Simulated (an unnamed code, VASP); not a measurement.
# PbSO4 in two plane-wave programs, part 2 of 2

One calculation is typed for both programs; each brings its own data sets. How far apart do they land? The cell is taken from a series of runs on this material, whose earlier steps may have relaxed, scaled, displaced or heated it; both programs get it as it stands.

VASP 6.6.1 and the unnamed code.

So far. Step 2 (VASP: single point, PBEsol, spin-orbit coupling): VASP adds spin-orbit coupling inside the spheres on scalar-relativistic partial waves, which describe the 6p1/2 states imperfectly, so such gaps can be off by a tenth of an eV or more.

### 3. The unnamed code: single point, PBEsol, spin-orbit coupling

Level of this step: the unnamed code beside VASP: Kohn-Sham DFT, plane waves, PBEsol, spin-orbit coupling (unnamed code).

The unnamed code runs on its PAW fully relativistic soft_1 files.

The same cell, functional and mesh now go to the unnamed code, which takes its cutoff from its data sets.

Contents of input.yaml:

```yaml
crystal:
  lattice:
    - [14.1229125508, 0.0, 0.0]
    - [0.0, 5.2165494384, 0.0]
    - [0.0, 0.0, 4.710155263]
  atoms:
    - { symbol: Pb, position: [0.5991591947, 0.25, 0.2923566946] }
    - { symbol: Pb, position: [0.0991591947, 0.25, 0.2076433054] }
    - { symbol: Pb, position: [0.4008408053, 0.75, 0.7076433054] }
    - { symbol: Pb, position: [0.9008408053, 0.75, 0.7923566946] }
    - { symbol: S, position: [0.8656608872, 0.25, 0.3360732422] }
    - { symbol: S, position: [0.1343391128, 0.75, 0.6639267578] }
    - { symbol: S, position: [0.3656608872, 0.25, 0.1639267578] }
    - { symbol: S, position: [0.6343391128, 0.75, 0.8360732422] }
    - { symbol: O, position: [0.4199043356, 0.0166712842, 0.2599277816] }
    - { symbol: O, position: [0.8651274746, 0.25, 0.6514235329] }
    - { symbol: O, position: [0.0800956644, 0.5166712842, 0.7599277816] }
    - { symbol: O, position: [0.6348725254, 0.75, 0.1514235329] }
    - { symbol: O, position: [0.2699195218, 0.25, 0.2862562341] }
    - { symbol: O, position: [0.3651274746, 0.25, 0.8485764671] }
    - { symbol: O, position: [0.5800956644, 0.5166712842, 0.7400722184] }
    - { symbol: O, position: [0.4199043356, 0.4833287158, 0.2599277816] }
    - { symbol: O, position: [0.2300804782, 0.75, 0.7862562341] }
    - { symbol: O, position: [0.5800956644, 0.9833287158, 0.7400722184] }
    - { symbol: O, position: [0.7699195218, 0.25, 0.2137437659] }
    - { symbol: O, position: [0.9199043356, 0.0166712842, 0.2400722184] }
    - { symbol: O, position: [0.0800956644, 0.9833287158, 0.7599277816] }
    - { symbol: O, position: [0.7300804782, 0.75, 0.7137437659] }
    - { symbol: O, position: [0.1348725254, 0.75, 0.3485764671] }
    - { symbol: O, position: [0.9199043356, 0.4833287158, 0.2400722184] }
kpoints:
  mp_grid: { grid: [2, 4, 4] }
  band_path:
    path:
      - [[0.0, 0.0, 0.0], [0.0, 0.0, -0.5], [0.0, -0.5, -0.5], [0.0, -0.5, 0.0], [0.0, 0.0, 0.0], [-0.5, 0.0, 0.0], [-0.5, 0.0, -0.5], [-0.5, -0.5, -0.5], [-0.5, -0.5, 0.0], [-0.5, 0.0, 0.0]]
      - [[0.0, -0.5, 0.0], [-0.5, -0.5, 0.0]]
      - [[-0.5, 0.0, -0.5], [0.0, 0.0, -0.5]]
      - [[0.0, -0.5, -0.5], [-0.5, -0.5, -0.5]]
    npoints: 4
scf:
  occupations: { method: fixed }
  n_extra_bands: 56
hamiltonian:
  xc: pbesol
  pseudopotentials: { kind: paw_fr, paw: { folder: soft_1 }, xc_functional: pbe }
magnetization:
  noncollinear: true
  spin_orbit: true
output:
  optics:
    e_range: [0, 6]
    de: 0.025
    sigma: 0.1
    nscf_kmesh: { grid: [2, 4, 6] }
    kdotp_interpolation: "on"
    bands: { spectra_wanted_up_to: 6 }
  write_bands: true
```

Launch:

```sh
$ dft run input.yaml --threads 8 --pin off --max-ram 24576MiB --backend cpu --events-out ev --progress --plain --runs-dir out
```

Numbers of over 12 decimals in the logs are rounded to 6 here.

What it wrote:

```text
scf.n_extra_bands = 56 over 176 filled bands (N_el = 176.0): the run solves 232 bands
Engine: dft, aarch64-unknown-linux-gnu
Pseudopotentials: kind: paw_fr
Pseudopotential: Pb, paw, valence charge 14, recommended cutoff 420 eV (normal), soft_1/Pb.paw
Pseudopotential: S, paw, valence charge 6, recommended cutoff 420 eV (normal), soft_1/S.paw
Pseudopotential: O, paw, valence charge 6, recommended cutoff 420 eV (normal), soft_1/O.paw
Functional definition: PBEsol
  exchange = pbesol_x
  correlation = pbesol_c
non-collinear run that drives no moment, with spin-orbit: no starting moment large enough to seed its density (crystal.atoms[].spin), no starting occupations that ask for one, no magnetisation constraint and no magnetic field, so the semilocal B_xc is pinned to zero
Crystal: 24 atoms, lattice volume = 347.011 Å³
Basis set: ecut = 420 eV, 6797 PW (Γ)
Bands: 232, of which v1, the nominal top of the filled ones, is band 176 counted from 1 (175 counted from 0)
Symmetry: 8 space group operations + 8 with time reversal
Magnetic group: BNS 62.442 (UNI 540), of the structure as read, at distance tolerance 7.0e-5 Å
k-points: 18 of 32
Projection manifold: j_resolved (fully-relativistic pseudo-atomic orbitals)
Non-local potential: Pb, projectors of the file, resolved by j, l = 0: 2, l = 1: 4, l = 2: 4, l = 3: 2
Non-local potential: S, projectors of the file, resolved by j, l = 0: 2, l = 1: 4, l = 2: 2
Non-local potential: O, projectors of the file, resolved by j, l = 0: 2, l = 1: 4, l = 2: 2
PAW form: soft (Blöchl's): semilocal exchange-correlation on the pseudo side does not see the compensation charge
PAW frozen core: Pb, regenerated for the run's functional, and the local potential with it (the file was generated under x = pbe(κ = 0.804, μ = 0.219515), c = pbe(β = 0.066725))
PAW frozen core: S, regenerated for the run's functional, and the local potential with it (the file was generated under x = pbe(κ = 0.804, μ = 0.219515), c = pbe(β = 0.066725))
PAW frozen core: O, regenerated for the run's functional, and the local potential with it (the file was generated under x = pbe(κ = 0.804, μ = 0.219515), c = pbe(β = 0.066725))
PAW one-centre angular grid: Pb, 590 points (default); XC on 64 Gauss nodes
PAW one-centre angular grid: S, 110 points (default); XC on 64 Gauss nodes
PAW one-centre angular grid: O, 110 points (default); XC on 64 Gauss nodes
Initial density: superposition of atomic densities (chi_scale 0.1, normalization cell, long waves kept (reshape's long-wave potential 0.19 eV rms))
Initial wavefunctions: pseudopotential atomic-orbital guess
Functional: x = pbesol(κ = 0.804, μ = 0.123457), c = pbesol(β = 0.046)
SCF iter   1: F=—  HF=-59694.159861 eV  |F-HF|=—  |Δ(HF+E_count)|=         —  Δρ=9.34e-2  dr2=2.84e1  dr2_m=0.00e0 (ungated)  ethr=3.10e-3  |M|=0.00e0 ∫|m|=0.00e0 μB  |m|>n=0.0e0 m-floor=0.0e0 τ_xc=0.0e0  β_m=0.30  ⟨swp⟩=5.0  Hψ=9641  notcnv=0  defer=878
preconditioner: auto → Resta (q_TF=auto, 2.436 Å⁻¹)  ε∞=3.3  [insulator: Δε(μ)=4.170 eV  Ē_g=17.496 eV  n_scr=76 (ndim 8)  ℏωp=26.4 eV  f_vac=0.038  ε∞_Penn≈3.3]
spin=Noncollinear: Resta preconditioning applied to the charge; magnetization (m_x, m_y, m_z) channels mix plain (no charge-response kernel on spin).
SCF iter   2: F=—  HF=-59688.211989 eV  |F-HF|=—  |Δ(HF+E_count)|=    5.95e0  Δρ=4.80e-2  dr2=6.57e0  dr2_m=0.00e0 (ungated)  ethr=3.10e-3  |M|=0.00e0 ∫|m|=0.00e0 μB  |m|>n=0.0e0 m-floor=0.0e0 τ_xc=0.0e0  β_m=0.42  ⟨swp⟩=2.2  Hψ=4002  notcnv=0  defer=874
SCF iter   3: F=—  HF=-59686.885284 eV  |F-HF|=—  |Δ(HF+E_count)|=    1.33e0  Δρ=1.93e-2  dr2=5.52e-1  dr2_m=0.00e0 (ungated)  ethr=3.10e-3  |M|=0.00e0 ∫|m|=0.00e0 μB  |m|>n=0.0e0 m-floor=0.0e0 τ_xc=0.0e0  β_m=0.62  ⟨swp⟩=3.0  Hψ=3354  notcnv=0  defer=920
SCF iter   4: F=—  HF=-59686.895709 eV  |F-HF|=—  |Δ(HF+E_count)|=   1.04e-2  Δρ=3.37e-3  dr2=4.03e-2  dr2_m=0.00e0 (ungated)  ethr=3.14e-4  |M|=0.00e0 ∫|m|=0.00e0 μB  |m|>n=0.0e0 m-floor=0.0e0 τ_xc=0.0e0  β_m=0.68  ⟨swp⟩=2.2  Hψ=2931  notcnv=0  defer=934
SCF iter   5: F=—  HF=-59686.915430 eV  |F-HF|=—  |Δ(HF+E_count)|=   1.97e-2  Δρ=1.62e-3  dr2=6.47e-3  dr2_m=0.00e0 (ungated)  ethr=2.29e-5  |M|=0.00e0 ∫|m|=0.00e0 μB  |m|>n=0.0e0 m-floor=0.0e0 τ_xc=0.0e0  β_m=0.83  ⟨swp⟩=2.7  Hψ=3300  notcnv=0  defer=936
SCF iter   6: F=—  HF=-59686.918728 eV  |F-HF|=—  |Δ(HF+E_count)|=   3.30e-3  Δρ=9.64e-4  dr2=2.91e-3  dr2_m=0.00e0 (ungated)  ethr=3.68e-6  |M|=0.00e0 ∫|m|=0.00e0 μB  |m|>n=0.0e0 m-floor=0.0e0 τ_xc=0.0e0  β_m=0.71  ⟨swp⟩=3.0  Hψ=3412  notcnv=0  defer=936
SCF iter   7: F=—  HF=-59686.918868 eV  |F-HF|=—  |Δ(HF+E_count)|=   1.40e-4  Δρ=3.25e-4  dr2=2.69e-4  dr2_m=0.00e0 (ungated)  ethr=1.65e-6  |M|=0.00e0 ∫|m|=0.00e0 μB  |m|>n=0.0e0 m-floor=0.0e0 τ_xc=0.0e0  β_m=0.70  ⟨swp⟩=2.6  Hψ=3266  notcnv=0  defer=936
[...]
k-point 1: bands = [... 172 lower, 4.7753, 4.7753, 4.9366, 4.9366, 8.9699, 8.9699, 9.0861, 9.0861, ... 52 higher]
  k-point 2: bands = [... 172 lower, 5.1098, 5.1098, 5.1098, 5.1098, 8.9333, 8.9333, 8.9333, 8.9333, ... 52 higher]
  k-point 17: bands = [... 172 lower, 4.8869, 4.8869, 4.8869, 4.8869, 9.3846, 9.3846, 9.3846, 9.3846, ... 52 higher]
```

Elapsed: 46 min, on 8 threads of Arm Neoverse V1, shared host; peak memory 11 GiB.

### 4. Comparison

Known differences besides the potentials themselves: spin-orbit coupling enters by fully relativistic files in the unnamed code and inside the spheres in VASP; fixed occupations in the unnamed code, narrow Gaussian smearing in VASP; the cutoff is 420 eV in the unnamed code and 520 eV in VASP; the unnamed code makes its cores anew for this functional, VASP keeps those of its PBE data sets. Total energies have different zeros and are not compared.

The two programs side by side:

```csv
quantity,unnamed code,VASP,difference
gap on the k mesh (eV),3.818,3.939,-0.121
```

A gap on the mesh is an upper bound, since the band edges may lie between its points.

### 5. What came out

```
difference in gap on the k mesh (single point, PBEsol, spin-orbit coupling) : -0.12 eV
```

What this shows: The difference in gap on the k mesh is -0.12 eV (single point, PBEsol, spin-orbit coupling), beyond the 0.08 eV picked in this series as the mark of a large difference. What causes the difference of the single point, PBEsol, spin-orbit coupling pair stays open here. Such differences can come from data sets, numerical settings and the points named under the comparisons, not from the functional's error against experiment.

[Lines on the potential files, build, host, timing and source positions are cut from VASP's logs without a mark.]

[Logs are printed without paths, hosts, clocks, repeated set-up lines and the standing remarks that a program may print on its own settings, such as how far it seeks lower states.]

[Hosts, paths, dates, database ids (printed as entryN), source tags and the programs' standing remarks are cut or masked in the printed files.]

[VASP runs that did not converge can be left out without a line of their own.]
